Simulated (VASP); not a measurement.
# CdAg (Pm-3m) in VASP: settings compared

Aim: see how the results for CdAg move with the level of theory and the settings. Levels: r2SCAN+D4, PBEsol+D4. Tasks: single point, relaxation of cell and atoms.

Everything below comes from runs of VASP 6.6.1. Logs are shortened: lines on timing, memory, paths and dates and some standing lists are left out, and cuts for length are marked.

### 1 The cell of the first run

It takes space group Pm-3m (No. 221, cubic). The conventional cell has a = 3.326 Å, b = 3.326 Å, c = 3.326 Å, α = 90.00°, β = 90.00°, γ = 90.00°. Cd (site symmetry m-3m) has 8 Ag at 2.88 Å and 6 Cd at 3.33 Å within 3.8 Å. Within 3.8 Å of Ag (site symmetry m-3m) lie 8 Cd at 2.88 Å and 6 Ag at 3.33 Å.

### 2 Single point, r2SCAN+D4

Input file POSCAR:

```
CdAg
1.0
    3.3264360373      0.0000000000      0.0000000000
    0.0000000000      3.3264360373      0.0000000000
    0.0000000000      0.0000000000      3.3264360373
Cd Ag
1 1
Direct
    0.5000000000      0.5000000000      0.5000000000
    0.0000000000      0.0000000000      0.0000000000
```

Input file INCAR.step1:

```
ALGO     = Normal         # electronic algorithm
EDIFF    = 1E-4           # SCF threshold, eV
ENCUT    = 520            # plane-wave cutoff, eV
GGA      = PE             # functional
ISMEAR   = 1              # smearing method
LASPH    = T              # aspherical terms in the spheres
LCHARG   = F              # write CHGCAR
LREAL    = F              # projectors in reciprocal space
LWAVE    = T              # write WAVECAR
NBANDS   = 18             # bands
NELM     = 100            # most SCF steps
PREC     = Accurate       # precision mode
SIGMA    = 0.1            # smearing width, eV
```

Input file INCAR.step2:

```
ALGO     = Normal         # electronic algorithm
EDIFF    = 1E-6           # SCF threshold, eV
ENCUT    = 520            # plane-wave cutoff, eV
ISIF     = 2              # what is computed and relaxed
ISMEAR   = 1              # smearing method
ISTART   = 1            
IVDW     = 13             # dispersion correction
LASPH    = T              # aspherical terms in the spheres
LCHARG   = F              # write CHGCAR
LMIXTAU  = T            
LREAL    = F              # projectors in reciprocal space
LWAVE    = F              # write WAVECAR
METAGGA  = R2SCAN         # meta-GGA
NBANDS   = 18             # bands
NELM     = 100            # most SCF steps
PREC     = Accurate       # precision mode
SIGMA    = 0.1            # smearing width, eV
VDW_A1   = 0.51559235   
VDW_A2   = 5.77342911   
VDW_S6   = 1.0          
VDW_S8   = 0.6018749
```

Input file KPOINTS:

```
k-points
0
Gamma
  7 7 7
```

Potentials or basis: VASP PAW PBE potentials, release 64 (Cd, Ag).

Started as:

```sh
$ cat potpaw_PBE.64/Cd/POTCAR potpaw_PBE.64/Ag/POTCAR > POTCAR
$ cp INCAR.step1 INCAR
$ mpirun -np 1 vasp_std > vasp.out
$ cp INCAR.step2 INCAR
$ mpirun -np 1 vasp_std > vasp.out
```

OUTCAR:

```text
EDIFF = 1E-6
   ENCUT = 520
   ISIF = 2
   ISMEAR = 1
   ISTART = 1
   IVDW = 13
   LASPH = T
   LREAL = F
   METAGGA = R2SCAN
   NELM = 100
   PREC = Accurate

 ion  position               nearest neighbor table
   1  0.500  0.500  0.500-   2 2.88   2 2.88   2 2.88   2 2.88   2 2.88   2 2.88   2 2.88   2 2.88

   2  0.000  0.000  0.000-   1 2.88   1 2.88   1 2.88   1 2.88   1 2.88   1 2.88   1 2.88   1 2.88

  LATTYP: Found a simple cubic cell.
 ALAT       =     3.3264360373

  Lattice vectors:

 A1 = (   3.3264360373,   0.0000000000,   0.0000000000)
 A2 = (   0.0000000000,   3.3264360373,   0.0000000000)
 A3 = (   0.0000000000,   0.0000000000,   3.3264360373)

Analysis of symmetry for initial positions (statically):
=====================================================================
 Subroutine PRICEL returns:
 Original cell was already a primitive cell.

 Routine SETGRP: Setting up the symmetry group for a
 simple cubic supercell.

 Subroutine GETGRP returns: Found 48 space group operations
 (whereof 48 operations were pure point group operations)
 out of a pool of 48 trial point group operations.

The static configuration has the point symmetry O_h .

Analysis of symmetry for dynamics (positions and initial velocities):
=====================================================================
 Subroutine PRICEL returns:
 Original cell was already a primitive cell.

 Routine SETGRP: Setting up the symmetry group for a
 simple cubic supercell.

 Subroutine GETGRP returns: Found 48 space group operations
 (whereof 48 operations were pure point group operations)
 out of a pool of 48 trial point group operations.

The dynamic configuration has the point symmetry O_h .

 Subroutine INISYM returns: Found 48 space group operations
 (whereof 48 operations are pure point group operations),
 and found     1 'primitive' translations

----------------------------------------------------------------------------------------

                                     Primitive cell

  volume of cell :      36.8076

  direct lattice vectors                    reciprocal lattice vectors
     3.326436037  0.000000000  0.000000000     0.300622044  0.000000000  0.000000000
     0.000000000  3.326436037  0.000000000     0.000000000  0.300622044  0.000000000
     0.000000000  0.000000000  3.326436037     0.000000000  0.000000000  0.300622044

  length of vectors
     3.326436037  3.326436037  3.326436037     0.300622044  0.300622044  0.300622044

  position of ions in fractional coordinates (direct lattice)
     0.500000000  0.500000000  0.500000000
     0.000000000  0.000000000  0.000000000

  ion indices of the primitive-cell ions
   primitive index   ion index
                 1           1
                 2           2

----------------------------------------------------------------------------------------

 KPOINTS: k-points

Automatic generation of k-mesh.
 Grid dimensions read from file:
 generate k-points for:    7    7    7

 Generating k-lattice:

  Cartesian coordinates                     Fractional coordinates (reciprocal lattice)
     0.042946006  0.000000000  0.000000000     0.142857143  0.000000000  0.000000000
     0.000000000  0.042946006  0.000000000     0.000000000  0.142857143  0.000000000
     0.000000000  0.000000000  0.042946006     0.000000000  0.000000000  0.142857143

  Length of vectors
     0.042946006  0.042946006  0.042946006

  Shift w.r.t. Gamma in fractional coordinates (k-lattice)
     0.000000000  0.000000000  0.000000000

 Subroutine IBZKPT returns following result:
 ===========================================

 Found     20 irreducible k-points:

 Following reciprocal coordinates:
            Coordinates               Weight
  0.000000  0.000000  0.000000      1.000000
  0.142857  0.000000  0.000000      6.000000
  0.285714  0.000000  0.000000      6.000000
  0.428571  0.000000  0.000000      6.000000
  0.142857  0.142857  0.000000     12.000000
  0.285714  0.142857  0.000000     24.000000
[... 12 lines left out ...]
  0.428571  0.428571  0.285714     24.000000
  0.428571  0.428571  0.428571      8.000000
   k-points           NKPTS =     20   k-points in BZ     NKDIM =     20   number of bands    NBANDS=     18
   number of dos      NEDOS =    301   number of ions     NIONS =      2
   total plane-waves  NPLWV =  21952
   dimension x,y,z NGX =    28 NGY =   28 NGZ =   28
   dimension x,y,z NGXF=    56 NGYF=   56 NGZF=   56
   ions per type =               1   1
   NGX,Y,Z   is equivalent  to a cutoff of  13.99, 13.99, 13.99 a.u.
   NGXF,Y,Z  is equivalent  to a cutoff of  27.99, 27.99, 27.99 a.u.
 SYSTEM =  unknown system
   PREC   = accura    normal or accurate (medium, high low for compatibility)
   ISTART =      1    job   : 0-new  1-cont  2-samecut
   ICHARG =      0    charge: 1-file 2-atom 10-const
   ISPIN  =      1    spin polarized calculation?
   LNONCOLLINEAR =      F non collinear calculations
   LSORBIT =      F    spin-orbit coupling
   LASPH  =      T    aspherical Exc in radial PAW
   ENCUT  =  520.0 eV  38.22 Ry    6.18 a.u.   6.18  6.18  6.18*2*pi/ulx,y,z
   NELM   =    100;   NELMIN=  2; NELMDL=  0     # of ELM steps
   EDIFF  = 0.1E-05   stopping-criterion for ELM
   LREAL  =      F    real-space projection
   EDIFFG = 0.1E-04   stopping-criterion for IOM
   NSW    =      0    number of steps for IOM
   IBRION =     -1    ionic relax: 0-MD 1-quasi-New 2-CG
   NFREE  =      0    steps in history (QN), initial steepest desc. (CG)
   ISIF   =      2    stress and relaxation
   ISYM   =      2    0-nonsym 1-usesym 2-fastsym
   POTIM  = 0.5000    time-step for ionic-motion
   TEBEG  =    0.0;   TEEND  =   0.0 temperature during run
   PSTRESS=    0.0 pullay stress
   NELECT =      23.0000    total number of electrons
   NUPDOWN=      -1.0000    fix difference up-down
   EMIN   =  10.00;   EMAX   =-10.00  energy-range for DOS
   EFERMI =   0.00;   METHOD = LEGACY
   ISMEAR =     1;   SIGMA  =   0.10  broadening in eV -4-tet -1-fermi 0-gaus
   EFERMI_NEDOS =   21; number of points for ismear=-14 and -15
   IALGO  =     38    algorithm
   IMIX   =      4    mixing-type and parameters
     AMIX     =   0.40;   BMIX     =  1.00
     AMIX_MAG =   1.60;   BMIX_MAG =  1.00
  volume/ion in A,a.u.               =      18.40       124.19
  Fermi-wavevector in a.u.,A,eV,Ry     =   1.399603  2.644867 26.652305  1.958889
  Thomas-Fermi vector in A             =   2.522646
   LORBIT       =      0    0 simple, 1 ext, 2 COOP (PROOUT), +10 PAW based schemes
   METAGGA = R2SCAN    functional components
   LHFCALC =     F    Hartree Fock is set to
   AEXX    =    0.0000 exact exchange contribution
   IVDW    =    13    specifies the selected vdW correction
   LEPSILON=     F    determine dielectric tensor
   LRPA    =     F    only Hartree local field effects (RPA)
 non-spin polarized calculation
 Methfessel and Paxton  Order N= 1 SIGMA  =   0.10
  energy-cutoff  :      520.00
  volume of cell :       36.81
 maximum number of plane-waves:      1021
 NGX is ok and might be reduce to    28
   NGX = 13   NGY = 13   NGZ = 13

 number of electron      22.9999999 magnetization

 Free energy of the ion-electron system (eV)
  ---------------------------------------------------
  ext. energy  EPLUGINS =         0.00000000
  ---------------------------------------------------
  free energy    TOTEN  =       -41.58215040 eV

  energy without entropy =      -41.57992725  energy(sigma->0) =      -41.58140935

 E-fermi :   5.9675     XC(G=0): -12.7007

 val. band max:        5.9650245707   @ k =   0.4286   0.2857   0.2857
 cond. band min:       6.3181850674   @ k =   0.2857   0.1429   0.0000
 fundamental gap:      0.3531604968
 Fermi energy:         5.9675040085

 k-point     1 :       0.0000    0.0000    0.0000
  band No.  band energies     occupation
      1      -4.0922      2.00000
      2      -4.0922      2.00000
      3      -3.3531      2.00000
      4      -3.3531      2.00000
      5      -3.3531      2.00000
      6      -3.2739      2.00000
[... 10 lines left out ...]
     17      16.9291      0.00000
     18      23.5435      0.00000

 k-point     2 :       0.1429    0.0000    0.0000
  band No.  band energies     occupation
      1      -4.0499      2.00000
      2      -3.9879      2.00000
      3      -3.3786      2.00000
      4      -3.3786      2.00000
      5      -3.3300      2.00000
      6      -2.9428      2.00000
[... 10 lines left out ...]
     17      19.2128      0.00000
     18      22.3541      0.00000

 k-point     3 :       0.2857    0.0000    0.0000
  band No.  band energies     occupation
      1      -3.9513      2.00000
      2      -3.7666      2.00000
      3      -3.4353      2.00000
      4      -3.4353      2.00000
      5      -3.2772      2.00000
      6      -1.9762      2.00000
[... 10 lines left out ...]
     17      20.6434      0.00000
     18      21.1891      0.00000

 k-point     4 :       0.4286    0.0000    0.0000
  band No.  band energies     occupation
      1      -3.8681      2.00000
      2      -3.5940      2.00000
      3      -3.4802      2.00000
      4      -3.4802      2.00000
      5      -3.2335      2.00000
      6      -0.7218      2.00000
[... 291 lines left out ...]
      4      -3.4012      2.00000
      5      -3.1955      2.00000
      6      -0.3055      2.00000
[... 10 lines left out ...]
     17      16.6029      0.00000
     18      18.6116      0.00000

 k-point    19 :       0.4286    0.4286    0.2857
  band No.  band energies     occupation
      1      -3.9340      2.00000
      2      -3.7654      2.00000
      3      -3.7629      2.00000
      4      -3.3187      2.00000
      5      -3.0199      2.00000
      6      -0.3180      2.00000
[... 10 lines left out ...]
     17      14.3348      0.00000
     18      16.1612      0.00000

 k-point    20 :       0.4286    0.4286    0.4286
  band No.  band energies     occupation
      1      -3.8684      2.00000
      2      -3.8253      2.00000
      3      -3.8253      2.00000
      4      -3.0171      2.00000
      5      -3.0171      2.00000
      6      -0.2726      2.00000
[... 10 lines left out ...]
     17      11.6736      0.00000
     18      13.6025      0.00000

------------------------ aborting loop because EDIFF is reached ----------------------------------------

  DFT-D4 for vdW energy calculation

  Edisp (eV):   -0.34612

  FORCE on cell =-STRESS in cart. coord.  units (eV):
  Direction    XX          YY          ZZ          XY          YZ          ZX
  --------------------------------------------------------------------------------------
  -------------------------------------------------------------------------------------
  Total       0.11554     0.11554     0.11554     0.00000     0.00000    -0.00000
  in kB       5.02936     5.02936     5.02936     0.00000     0.00000    -0.00000
  external pressure =        5.03 kB  Pullay stress =        0.00 kB

 VOLUME and BASIS-vectors are now :
 -----------------------------------------------------------------------------
  energy-cutoff  :      520.00
  volume of cell :       36.81
      direct lattice vectors                 reciprocal lattice vectors
     3.326436037  0.000000000  0.000000000     0.300622044  0.000000000  0.000000000
     0.000000000  3.326436037  0.000000000     0.000000000  0.300622044  0.000000000
     0.000000000  0.000000000  3.326436037     0.000000000  0.000000000  0.300622044

 POSITION                                       TOTAL-FORCE (eV/Angst)
 -----------------------------------------------------------------------------------
      1.66322      1.66322      1.66322         0.000000      0.000000      0.000000
      0.00000      0.00000      0.00000         0.000000      0.000000      0.000000
 -----------------------------------------------------------------------------------
    total drift:                                0.000000      0.000000      0.000000

  FREE ENERGIE OF THE ION-ELECTRON SYSTEM (eV)
  ---------------------------------------------------
  free  energy   TOTEN  =       -41.9282728131 eV

  energy  without entropy=      -41.9260496607  energy(sigma->0) =      -41.92753176
```

Run time: 90 s. Hardware: 1 thread of Intel Xeon 8259CL, shared host; peak memory 0.17 GiB.

What came out:

```yaml
Free_energy: -41.9283 eV
Pressure: 0.5 GPa
Band_gap_on_the_k_mesh: zero (an odd number of electrons rules out a gap without spin polarisation)
Dispersion_energy_per_atom: -0.173 eV
```

Caveat: the PAW data sets were made with another functional, which shifts forces and pressure a little.

### 3 Single point, PBEsol+D4

Input file INCAR:

```
SYSTEM = CdAg
ALGO = Normal ; EDIFF = 1E-6
ENCUT = 520 ; GGA = PS
ISIF = 2 ; ISMEAR = 1
IVDW = 13 ; LASPH = .True.
LCHARG = .False. ; LREAL = .False.
LWAVE = .False. ; NBANDS = 18
NELM = 60 ; PREC = Accurate
SIGMA = 0.1
```

Input file KPOINTS:

```
k-points
0
Gamma
  9 9 9
  0 0 0
```

POSCAR is that of step 2.

Potentials or basis: VASP PAW PBE potentials, release 64 (Cd, Ag).

Started as:

```sh
$ cat potpaw_PBE.64/Cd/POTCAR potpaw_PBE.64/Ag/POTCAR > POTCAR
$ mpirun -np 1 vasp_std > vasp.out
```

Run time: 35 s. Hardware: 1 thread of Intel Xeon 8259CL, shared host; peak memory 0.17 GiB.

The run converged. Its results:

* Free energy: -5.2270 eV
* Pressure: -3.4 GPa
* Band gap on the k mesh: zero (an odd number of electrons rules out a gap without spin polarisation)
* Dispersion energy per atom: -0.291 eV

Levels at points of the mesh, in eV from the Fermi level:
| k point | band 8 | band 9 | band 10 | band 11 | band 12 | band 13 | band 14 | band 15 |
| --- | --- | --- | --- | --- | --- | --- | --- | --- |
| (0.00, 0.00, 0.00) | -5.28 | -4.39 | -4.39 | -4.39 | 4.93 | 4.93 | 4.93 | 9.54 |

Caveat: the pressure is far from zero, so the cell isn’t at rest at this level; the potentials were made for another functional, which shifts forces and pressure.

[end of part 1 of 2]
